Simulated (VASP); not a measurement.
# Cs2LiNF6 (Fm-3m) in VASP: single point with PBEsol

Aim: the single point of Cs2LiNF6 with PBEsol.

Program: VASP 6.6.1. These are calculated values, not measurements. Logs are shortened: lines on timing, memory, paths and dates and some standing lists are left out, and cuts for length are marked.

## Step 1: The cell of the first run

It takes space group Fm-3m (No. 225, cubic). Conventional cell: a = 8.546 Å, b = 8.546 Å, c = 8.546 Å, α = 90.00°, β = 90.00°, γ = 90.00°. Within 4.0 Å of Cs (site symmetry -43m) lie 12 F at 3.03 Å and 4 Li at 3.70 Å and 4 N at 3.70 Å. Li (site symmetry m-3m) has 6 F at 2.39 Å within 3.2 Å. N (site symmetry m-3m) has 6 F at 1.88 Å within 2.5 Å. F (site symmetry 4mm) has 1 N at 1.88 Å and 1 Li at 2.39 Å within 2.5 Å.

## Step 2: Single point, PBEsol

Input file INCAR:

```
SYSTEM = Cs2LiNF6
ALGO     = Normal         ! electronic algorithm
EDIFF    = 1E-6           ! SCF threshold, eV
ENCUT    = 750            ! plane-wave cutoff, eV
GGA      = PS             ! functional
GGA_COMPAT= .False.      
ISIF     = 2              ! what is computed and relaxed
ISMEAR   = 0              ! smearing method
LASPH    = .True.         ! aspherical terms in the spheres
LCHARG   = .True.         ! write CHGCAR
LELF     = .True.         ! ELF
LREAL    = .False.        ! projectors in reciprocal space
LVHAR    = .True.       
LWAVE    = .False.        ! write WAVECAR
NBANDS   = 45             ! bands
NELM     = 120            ! most SCF steps
PREC     = Accurate       ! precision mode
SIGMA    = 0.01           ! smearing width, eV
```

Input file KPOINTS:

```
k-points
0
Gamma
  4 4 4
  0 0 0
```

Input file POSCAR:

```
Cs2LiNF6
1.0
    0.0000000000      4.2729750000      4.2729750000
    4.2729750000      0.0000000000      4.2729750000
    4.2729750000      4.2729750000      0.0000000000
Cs Li N F
2 1 1 6
Direct
    0.2500000000      0.2500000000      0.2500000000
    0.7500000000      0.7500000000      0.7500000000
    0.0000000000      0.0000000000      0.0000000000
    0.5000000000      0.5000000000      0.5000000000
    0.2797560002      0.7202439998      0.7202439998
    0.2797560002      0.7202439998      0.2797560002
    0.7202439998      0.2797560002      0.7202439998
    0.7202439998      0.7202439998      0.2797560002
    0.2797560002      0.2797560002      0.7202439998
    0.7202439998      0.2797560002      0.2797560002
```

Potentials or basis: VASP PAW PBE potentials, release 64 (Cs_sv, Li_sv, N, F).

Launch:

```console
$ cat potpaw_PBE.64/Cs_sv/POTCAR potpaw_PBE.64/Li_sv/POTCAR potpaw_PBE.64/N/POTCAR potpaw_PBE.64/F/POTCAR > POTCAR
$ mpirun -np 1 vasp_std > vasp.out
```

OUTCAR:

```text
SYSTEM = Cs2LiNF6
   EDIFF = 1E-6
   ENCUT = 750
   GGA = PS
   ISIF = 2
   ISMEAR = 0
   LASPH = .True.
   LREAL = .False.
   NELM = 120
   PREC = Accurate

 ion  position               nearest neighbor table
   1  0.250  0.250  0.250-
   2  0.750  0.750  0.750-
   3  0.000  0.000  0.000-
   4  0.500  0.500  0.500-
   5  0.280  0.720  0.720-
   6  0.280  0.720  0.280-
   7  0.720  0.280  0.720-
   8  0.720  0.720  0.280-
   9  0.280  0.280  0.720-
  10  0.720  0.280  0.280-

  LATTYP: Found a face centered cubic cell.
 ALAT       =     8.5459500000

  Lattice vectors:

 A1 = (   0.0000000000,   4.2729750000,   4.2729750000)
 A2 = (   4.2729750000,   0.0000000000,   4.2729750000)
 A3 = (   4.2729750000,   4.2729750000,   0.0000000000)

Analysis of symmetry for initial positions (statically):
=====================================================================
 Subroutine PRICEL returns:
 Original cell was already a primitive cell.

 Routine SETGRP: Setting up the symmetry group for a
 face centered cubic supercell.

 Subroutine GETGRP returns: Found 48 space group operations
 (whereof 48 operations were pure point group operations)
 out of a pool of 48 trial point group operations.

The static configuration has the point symmetry O_h .

Analysis of symmetry for dynamics (positions and initial velocities):
=====================================================================
 Subroutine PRICEL returns:
 Original cell was already a primitive cell.

 Routine SETGRP: Setting up the symmetry group for a
 face centered cubic supercell.

 Subroutine GETGRP returns: Found 48 space group operations
 (whereof 48 operations were pure point group operations)
 out of a pool of 48 trial point group operations.

The dynamic configuration has the point symmetry O_h .

 Subroutine INISYM returns: Found 48 space group operations
 (whereof 48 operations are pure point group operations),
 and found     1 'primitive' translations

----------------------------------------------------------------------------------------

                                     Primitive cell

  volume of cell :     156.0347

  direct lattice vectors                    reciprocal lattice vectors
[... 91 lines left out ...]
   NFREE  =      0    steps in history (QN), initial steepest desc. (CG)
   ISIF   =      2    stress and relaxation
   ISYM   =      2    0-nonsym 1-usesym 2-fastsym
   POTIM  = 0.5000    time-step for ionic-motion
   TEBEG  =    0.0;   TEEND  =   0.0 temperature during run
   PSTRESS=    0.0 pullay stress
   NELECT =      68.0000    total number of electrons
   NUPDOWN=      -1.0000    fix difference up-down
   EMIN   =  10.00;   EMAX   =-10.00  energy-range for DOS
   EFERMI =   0.00;   METHOD = LEGACY
   ISMEAR =     0;   SIGMA  =   0.01  broadening in eV -4-tet -1-fermi 0-gaus
   EFERMI_NEDOS =   21; number of points for ismear=-14 and -15
   IALGO  =     38    algorithm
   IMIX   =      4    mixing-type and parameters
     AMIX     =   0.40;   BMIX     =  1.00
     AMIX_MAG =   1.60;   BMIX_MAG =  1.00
  volume/ion in A,a.u.               =      15.60       105.30
  Fermi-wavevector in a.u.,A,eV,Ry     =   1.241188  2.345505 20.960412  1.540547
  Thomas-Fermi vector in A             =   2.375596
   LORBIT       =      0    0 simple, 1 ext, 2 COOP (PROOUT), +10 PAW based schemes
   GGA     = PS    functional components
   LHFCALC =     F    Hartree Fock is set to
   AEXX    =    0.0000 exact exchange contribution
   IVDW    =     0    specifies the selected vdW correction
   LEPSILON=     F    determine dielectric tensor
   LRPA    =     F    only Hartree local field effects (RPA)
 non-spin polarized calculation
 Gauss-broadening in eV      SIGMA  =   0.01
  energy-cutoff  :      750.00
  volume of cell :      156.03
 maximum number of plane-waves:      7391
 NGX is ok and might be reduce to    54
   NGX = 27   NGY = 27   NGZ = 27

 number of electron      67.9999999 magnetization

 Free energy of the ion-electron system (eV)
  ---------------------------------------------------
  ext. energy  EPLUGINS =         0.00000000
  ---------------------------------------------------
  free energy    TOTEN  =       -39.78958659 eV

  energy without entropy =      -39.78958659  energy(sigma->0) =      -39.78958659

 E-fermi :  -1.6581     XC(G=0):  -9.5347

 val. band max:       -1.7407712924   @ k =   0.5000   0.5000   0.0000
 cond. band min:       0.9656069946   @ k =   0.5000   0.0000   0.0000
 fundamental gap:      2.7063782870
 Fermi energy:        -1.6580817330

 k-point     1 :       0.0000    0.0000    0.0000
  band No.  band energies     occupation
      1     -44.8736      2.00000
      2     -22.3489      2.00000
      3     -21.4438      2.00000
      4     -21.4438      2.00000
      5     -21.4438      2.00000
      6     -21.1633      2.00000
[... 373 lines left out ...]
     44       9.8408      0.00000
     45       9.8453      0.00000

------------------------ aborting loop because EDIFF is reached ----------------------------------------

  FORCE on cell =-STRESS in cart. coord.  units (eV):
  Direction    XX          YY          ZZ          XY          YZ          ZX
  --------------------------------------------------------------------------------------
  -------------------------------------------------------------------------------------
  Total       -3.0474957     -3.0474957     -3.0474957     -0.0000000     -0.0000000      0.0000000
  in kB      -31.2919506    -31.2919506    -31.2919506     -0.0000000     -0.0000000      0.0000000
  external PRESSURE =     -31.2919506 kB  Pullay stress =       0.0000000 kB

 VOLUME and BASIS-vectors are now :
 -----------------------------------------------------------------------------
  energy-cutoff  :      750.00
  volume of cell :      156.03
      direct lattice vectors                 reciprocal lattice vectors
     0.000000000  4.272975000  4.272975000    -0.117014492  0.117014492  0.117014492
     4.272975000  0.000000000  4.272975000     0.117014492 -0.117014492  0.117014492
     4.272975000  4.272975000  0.000000000     0.117014492  0.117014492 -0.117014492

 POSITION                                       TOTAL-FORCE (eV/Angst)
 -----------------------------------------------------------------------------------
      2.13649      2.13649      2.13649         0.000000     -0.000000      0.000000
      6.40946      6.40946      6.40946         0.000000     -0.000000      0.000000
      0.00000      0.00000      0.00000         0.000000     -0.000000     -0.000000
      4.27297      4.27297      4.27297         0.000000     -0.000000     -0.000000
      6.15517      4.27297      4.27297        -0.287591     -0.000000      0.000000
      4.27297      2.39078      4.27297         0.000000      0.287591      0.000000
      4.27297      6.15517      4.27297         0.000000     -0.287591      0.000000
      4.27297      4.27297      6.15517         0.000000     -0.000000     -0.287591
      4.27297      4.27297      2.39078         0.000000     -0.000000      0.287591
      2.39078      4.27297      4.27297         0.287591     -0.000000      0.000000
 -----------------------------------------------------------------------------------
    total drift:                                0.000000      0.000000      0.000000

  FREE ENERGIE OF THE ION-ELECTRON SYSTEM (eV)
  ---------------------------------------------------
  free  energy   TOTEN  =       -39.7895865922 eV

  energy  without entropy=      -39.7895865922  energy(sigma->0) =      -39.78958659
```

OSZICAR:

```text
N       E                     dE             d eps       ncg     rms          rms(c)
DAV:   1     0.571329478216E+03    0.57133E+03   -0.42880E+04   720   0.190E+03
DAV:   2    -0.245197065380E+01   -0.57378E+03   -0.55231E+03   924   0.360E+02
DAV:   3    -0.442555690843E+02   -0.41804E+02   -0.41536E+02   859   0.104E+02
DAV:   4    -0.455677853947E+02   -0.13122E+01   -0.13077E+01  1275   0.145E+01
DAV:   5    -0.455783672191E+02   -0.10582E-01   -0.10581E-01   879   0.125E+00    0.148E+01
DAV:   6    -0.416832151542E+02    0.38952E+01   -0.15602E+01   790   0.294E+01    0.126E+01
DAV:   7    -0.398878782978E+02    0.17953E+01   -0.35382E+00   782   0.137E+01    0.316E+00
DAV:   8    -0.398044908329E+02    0.83387E-01   -0.38408E-01   806   0.369E+00    0.163E+00
DAV:   9    -0.397918026034E+02    0.12688E-01   -0.10144E-01   897   0.189E+00    0.465E-01
DAV:  10    -0.397888729333E+02    0.29297E-02   -0.10324E-02  1112   0.607E-01    0.161E-01
DAV:  11    -0.397897763298E+02   -0.90340E-03   -0.33743E-03   925   0.308E-01    0.129E-01
DAV:  12    -0.397895720793E+02    0.20425E-03   -0.52532E-04   894   0.178E-01    0.197E-02
DAV:  13    -0.397895894427E+02   -0.17363E-04   -0.14601E-04   908   0.511E-02    0.143E-02
DAV:  14    -0.397895872356E+02    0.22071E-05   -0.15693E-05   888   0.217E-02    0.596E-03
DAV:  15    -0.397895865922E+02    0.64338E-06   -0.19345E-06   646   0.861E-03
   1 F= -.39789587E+02 E0= -.39789587E+02  d E =-.533807E-33
```

Run time: 4.1 min. Hardware: 1 thread of Intel Xeon 8481C, shared host; peak memory 0.45 GiB.

Results:

```
Free energy            : -39.7896 eV
Pressure               : -3.1 GPa
Largest force          : 0.288 eV/Å
Band gap on the k mesh : 2.71 eV (least direct gap 2.87 eV)
```

Forces on the atoms (eV/Å):
```
Cs   0.000  0.000  0.000
Cs   0.000  0.000  0.000
Li   0.000  0.000  0.000
N    0.000  0.000  0.000
F   -0.288  0.000  0.000
F    0.000  0.288  0.000
F    0.000 -0.288  0.000
F    0.000  0.000 -0.288
F    0.000  0.000  0.288
F    0.288  0.000  0.000
```

Caveat: the cell stands under tension; the PAW data sets were made with another functional, which shifts forces and pressure a little; spin-orbit coupling is left out, which moves the levels of the heavy elements. A k mesh can miss the band edges.
